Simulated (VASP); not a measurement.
# GdZnSi (P-6m2) in VASP: single point with PBEsol+U

Aim: the single point of GdZnSi with PBEsol+U.

Program: VASP 6.6.1. These are calculated values, not measurements. Logs are shortened: lines on timing, memory, paths and dates and some standing lists are left out, and cuts for length are marked.

## (1) The cell of the first run

It takes space group P-6m2 (No. 187, hexagonal). Conventional cell: a = 4.109 Å, b = 4.109 Å, c = 4.113 Å, α = 90.00°, β = 90.00°, γ = 120.00°. Within 4.2 Å of Gd (site symmetry -6m2) lie 6 Zn at 3.14 Å and 6 Si at 3.14 Å and 8 Gd at 4.11 Å. Si (site symmetry -6m2) has 3 Zn at 2.37 Å and 6 Gd at 3.14 Å within 3.2 Å. Zn (site symmetry -6m2) has 3 Si at 2.37 Å and 6 Gd at 3.14 Å within 3.2 Å.

## (2) Single point, PBEsol+U, collinear spin, ferromagnetic start

The input, INCAR:

```
ALGO = All
EDIFF = 1E-6
ENCUT = 690
GGA = PS
GGA_COMPAT = False
ISEARCH = 1
ISIF = 2
ISMEAR = 0
ISPIN = 2
KPAR = 4
LASPH = True
LCHARG = False
LDAU = True
LDAUJ = 0 0 0
LDAUL = 3 -1 -1
LDAUPRINT = 1
LDAUTYPE = 2
LDAUU = 6 0 0
LMAXMIX = 6
LORBIT = 11
LREAL = False
LWAVE = False
MAGMOM = 7 0 0
NBANDS = 28
NELM = 300
PREC = Accurate
SIGMA = 0.05
```

The input, KPOINTS:

```
k-points
0
Gamma
  8 8 8
```

The input, POSCAR:

```
GdZnSi
1.0
    4.1086139333      0.0000000000      0.0000000000
   -2.0543069667      3.5581640407      0.0000000000
    0.0000000000      0.0000000000      4.1127776717
Gd Si Zn
1 1 1
Direct
    0.6666666667      0.3333333333      0.0000000000
    0.0000000000      0.0000000000      0.5000000000
    0.3333333333      0.6666666667      0.5000000000
```

Potentials or basis: VASP PAW PBE potentials, release 64 (Gd, Si, Zn).

Run with:

```sh
cat potpaw_PBE.64/Gd/POTCAR potpaw_PBE.64/Si/POTCAR potpaw_PBE.64/Zn/POTCAR > POTCAR
mpirun -np 4 vasp_std > vasp.out
```

OUTCAR:

```text
EDIFF = 1E-6
   ENCUT = 690
   GGA = PS
   ISIF = 2
   ISMEAR = 0
   ISPIN = 2
   LASPH = True
   LORBIT = 11
   LREAL = False
   NELM = 300
   PREC = Accurate

 ion  position               nearest neighbor table
   1  0.667  0.333  0.000-   3 3.14   3 3.14   2 3.14   2 3.14   3 3.14   3 3.14   2 3.14   2 3.14
                             2 3.14   2 3.14   3 3.14   3 3.14
   2  0.000  0.000  0.500-   3 2.37   3 2.37   3 2.37   1 3.14   1 3.14   1 3.14   1 3.14   1 3.14
                             1 3.14
   3  0.333  0.667  0.500-   2 2.37   2 2.37   2 2.37   1 3.14   1 3.14   1 3.14   1 3.14   1 3.14
                             1 3.14

  LATTYP: Found a hexagonal cell.
 ALAT       =     4.1086139333
 C/A-ratio  =     1.0010134168

  Lattice vectors:

 A1 = (   4.1086139333,   0.0000000000,   0.0000000000)
 A2 = (  -2.0543069667,   3.5581640407,   0.0000000000)
 A3 = (   0.0000000000,   0.0000000000,   4.1127776717)

Analysis of symmetry for initial positions (statically):
=====================================================================
 Subroutine PRICEL returns:
 Original cell was already a primitive cell.

 Routine SETGRP: Setting up the symmetry group for a
 hexagonal supercell.

 Subroutine GETGRP returns: Found 12 space group operations
 (whereof 12 operations were pure point group operations)
 out of a pool of 24 trial point group operations.

The static configuration has the point symmetry D_3h.

Analysis of symmetry for dynamics (positions and initial velocities):
=====================================================================
 Subroutine PRICEL returns:
 Original cell was already a primitive cell.

 Routine SETGRP: Setting up the symmetry group for a
 hexagonal supercell.

 Subroutine GETGRP returns: Found 12 space group operations
 (whereof 12 operations were pure point group operations)
 out of a pool of 24 trial point group operations.
[... 195 lines left out ...]
  o =  0.9901  v = -0.0000 -0.0000 -0.0000 -1.0000  0.0000 -0.0000  0.0000  0.0000  0.0000  0.0000  0.0000  0.0000  0.0000  0.0000      0.0000  0.0000  0.0000  0.0000  0.0000  0.0000  0.0000  0.0000  0.0000  0.0000  0.0000  0.0000  0.0000  0.0000
  o =  0.9902  v =  1.0000  0.0000 -0.0000  0.0000 -0.0000 -0.0000 -0.0000  0.0000  0.0000  0.0000  0.0000  0.0000  0.0000  0.0000      0.0000  0.0000  0.0000  0.0000  0.0000  0.0000  0.0000  0.0000  0.0000  0.0000  0.0000  0.0000  0.0000  0.0000
  o =  0.9903  v = -0.0000 -0.0000 -0.1968 -0.0000 -0.9804  0.0000  0.0000  0.0000  0.0000  0.0000  0.0000  0.0000  0.0000  0.0000      0.0000  0.0000  0.0000  0.0000  0.0000  0.0000  0.0000  0.0000  0.0000  0.0000  0.0000  0.0000  0.0000  0.0000
  o =  0.9903  v =  0.0000  0.0000  0.9804 -0.0000 -0.1968  0.0000  0.0000  0.0000  0.0000  0.0000  0.0000  0.0000  0.0000  0.0000      0.0000  0.0000  0.0000  0.0000  0.0000  0.0000  0.0000  0.0000  0.0000  0.0000  0.0000  0.0000  0.0000  0.0000
  o =  0.9903  v = -0.0000  0.0000  0.0000 -0.0000 -0.0000  0.0000 -1.0000  0.0000  0.0000  0.0000  0.0000  0.0000  0.0000  0.0000      0.0000  0.0000  0.0000  0.0000  0.0000  0.0000  0.0000  0.0000  0.0000  0.0000  0.0000  0.0000  0.0000  0.0000

 number of electron      34.0000007 magnetization       7.2265193

 Free energy of the ion-electron system (eV)
  ---------------------------------------------------
  ext. energy  EPLUGINS =         0.00000000
  ---------------------------------------------------
  free energy    TOTEN  =       -21.04886165 eV

  energy without entropy =      -21.04599520  energy(sigma->0) =      -21.04742843

 E-fermi :   4.3166     XC(G=0): -10.9549

 val. band max:        4.3151460785   @ k =   0.2500   0.0000   0.2500
 cond. band min:       4.3339487982   @ k =   0.2500   0.0000   0.0000
 fundamental gap:      0.0188027197
 Fermi energy:         4.3165610863

 spin component 1

 k-point     1 :       0.0000    0.0000    0.0000
  band No.  band energies     occupation
      1     -40.7796      1.00000
      2     -18.1453      1.00000
      3     -18.0333      1.00000
      4     -18.0333      1.00000
      5      -5.6926      1.00000
      6      -3.4621      1.00000
[... 1481 lines left out ...]
     27      11.7558      0.00000
     28      12.8325      0.00000

 [... further k-points ...]

------------------------ aborting loop because EDIFF is reached ----------------------------------------

  FORCE on cell =-STRESS in cart. coord.  units (eV):
  Direction    XX          YY          ZZ          XY          YZ          ZX
  --------------------------------------------------------------------------------------
  -------------------------------------------------------------------------------------
  Total       -0.7418386     -0.7418386     -0.9030083      0.0000000      0.0000000      0.0000000
  in kB      -19.7680346    -19.7680346    -24.0627801      0.0000000      0.0000000      0.0000000
  external PRESSURE =     -21.1996164 kB  Pullay stress =       0.0000000 kB

 VOLUME and BASIS-vectors are now :
 -----------------------------------------------------------------------------
  energy-cutoff  :      690.00
  volume of cell :       60.13
      direct lattice vectors                 reciprocal lattice vectors
     4.108613933  0.000000000  0.000000000     0.243391084  0.140521908  0.000000000
    -2.054306967  3.558164041  0.000000000     0.000000000  0.281043816  0.000000000
     0.000000000  0.000000000  4.112777672     0.000000000  0.000000000  0.243144677

 POSITION                                       TOTAL-FORCE (eV/Angst)
 -----------------------------------------------------------------------------------
      2.05431      1.18605      0.00000         0.000000     -0.000000      0.000000
      0.00000      0.00000      2.05639        -0.000000     -0.000000      0.000000
     -0.00000      2.37211      2.05639         0.000000      0.000000      0.000000
 -----------------------------------------------------------------------------------
    total drift:                               -0.000001      0.000001      0.000000

  FREE ENERGIE OF THE ION-ELECTRON SYSTEM (eV)
  ---------------------------------------------------
  free  energy   TOTEN  =       -21.0488616523 eV

  energy  without entropy=      -21.0459945675  energy(sigma->0) =      -21.04742811

 total charge

# of ion       s       p       d       f       tot
--------------------------------------------------
    1        2.023   5.597   0.565   6.941  15.126
    2        0.747   0.924   0.000   0.000   1.670
    3        0.643   0.650   9.690   0.000  10.983
--------------------------------------------------
tot          3.413   7.170  10.255   6.941  27.779

 magnetization (x)

# of ion       s       p       d       f       tot
--------------------------------------------------
    1       -0.005  -0.076   0.112   6.911   6.942
    2       -0.009  -0.027   0.000   0.000  -0.036
    3       -0.008   0.001   0.002   0.000  -0.005
--------------------------------------------------
tot         -0.022  -0.102   0.114   6.911   6.901
```

stdout:

```text
POSCAR found type information on POSCAR GdSiZn
 POSCAR found :  3 types and       3 ions
 scaLAPACK will be used
 -----------------------------------------------------------------------------
|                                                                             |
[... 86 lines left out ...]
 gam= 0.820 trial= 0.582  step=  0.6848 mean=  0.5818
 gam= 0.757 g(H,U,f)=  0.238E-05 0.563E-07 0.758E-08 ort(H,U,f) = 0.820E-07-0.449E-07-0.185E-07
 gam= 0.757 trial= 0.592  step=  0.7105 mean=  0.5921
 gam= 0.698 g(H,U,f)=  0.164E-05 0.581E-07 0.734E-08 ort(H,U,f) = 0.396E-07-0.158E-07-0.799E-08
 gam= 0.698 trial= 0.604  step=  0.8213 mean=  0.6040
 final diagonalization occupied
```

It took 4.9 min on 4 MPI ranks of Intel Xeon Platinum 8259CL at 2.50GHz (Skylake/Cascade Lake), shared host; peak memory 0.62 GiB.

Results:

```yaml
Free_energy: -21.0489 eV
Pressure: -2.1 GPa
Net_moment: 7.23 μB per cell
Site_moments: Gd +6.94; Si -0.04; Zn -0.01 μB
Valence_electrons_inside_the_program's_atomic_spheres: Gd 15.13; Si 1.67; Zn 10.98
```

Levels at points of the mesh, in eV from the Fermi level:
Spin up:
| k point | band 17 | band 18 | band 19 | band 20 | band 21 | band 22 | band 23 | band 24 | band 25 | band 26 |
| --- | --- | --- | --- | --- | --- | --- | --- | --- | --- | --- |
| (0.00, 0.00, 0.00) | -7.24 | -0.99 | -0.99 | -0.59 | -0.34 | 1.81 | 2.92 | 2.93 | 3.77 | 3.78 |
| (0.50, 0.00, 0.00) | -6.78 | -5.88 | -1.27 | -1.09 | -0.98 | 2.41 | 3.30 | 3.65 | 3.94 | 4.00 |
| (0.00, 0.00, 0.50) | -6.87 | -4.65 | 0.38 | 0.38 | 0.97 | 0.97 | 1.42 | 1.42 | 3.20 | 3.21 |
| (0.50, 0.00, 0.50) | -6.65 | -4.76 | -2.40 | -2.17 | -1.06 | 2.41 | 3.85 | 3.97 | 4.56 | 5.34 |
Spin down:
```
           k point  band 9  band 10  band 11  band 12  band 13  band 14  band 15  band 16  band 17  band 18
(0.00, 0.00, 0.00)   -7.30    -7.27    -0.77    -0.77    -0.33    -0.07     1.56     2.94     2.94     3.39
(0.50, 0.00, 0.00)   -7.33    -6.73    -5.74    -1.28    -0.83    -0.56     2.62     3.16     3.16     3.42
(0.00, 0.00, 0.50)   -7.32    -6.87    -4.39     0.36     0.36     1.22     1.22     2.10     2.10     2.90
(0.50, 0.00, 0.50)   -7.30    -6.61    -4.70    -2.24    -1.90    -0.67     2.24     3.41     3.49     3.49
```

Eigenvalues of the final occupation matrices:
| site | spin | trace | eigenvalues |
| --- | --- | --- | --- |
| site 1 f | 1 | 6.93 | 0.99 0.99 0.99 0.99 0.99 0.99 0.99 |
| site 1 f | 2 | 0.02 | 0.00 0.00 0.00 0.00 0.00 0.00 0.00 |

Caveat: the PAW data sets were made with another functional, which shifts forces and pressure a little; spin-orbit coupling is left out, which moves the levels of the heavy elements. The state reached can hang on the start; a lower one may exist.
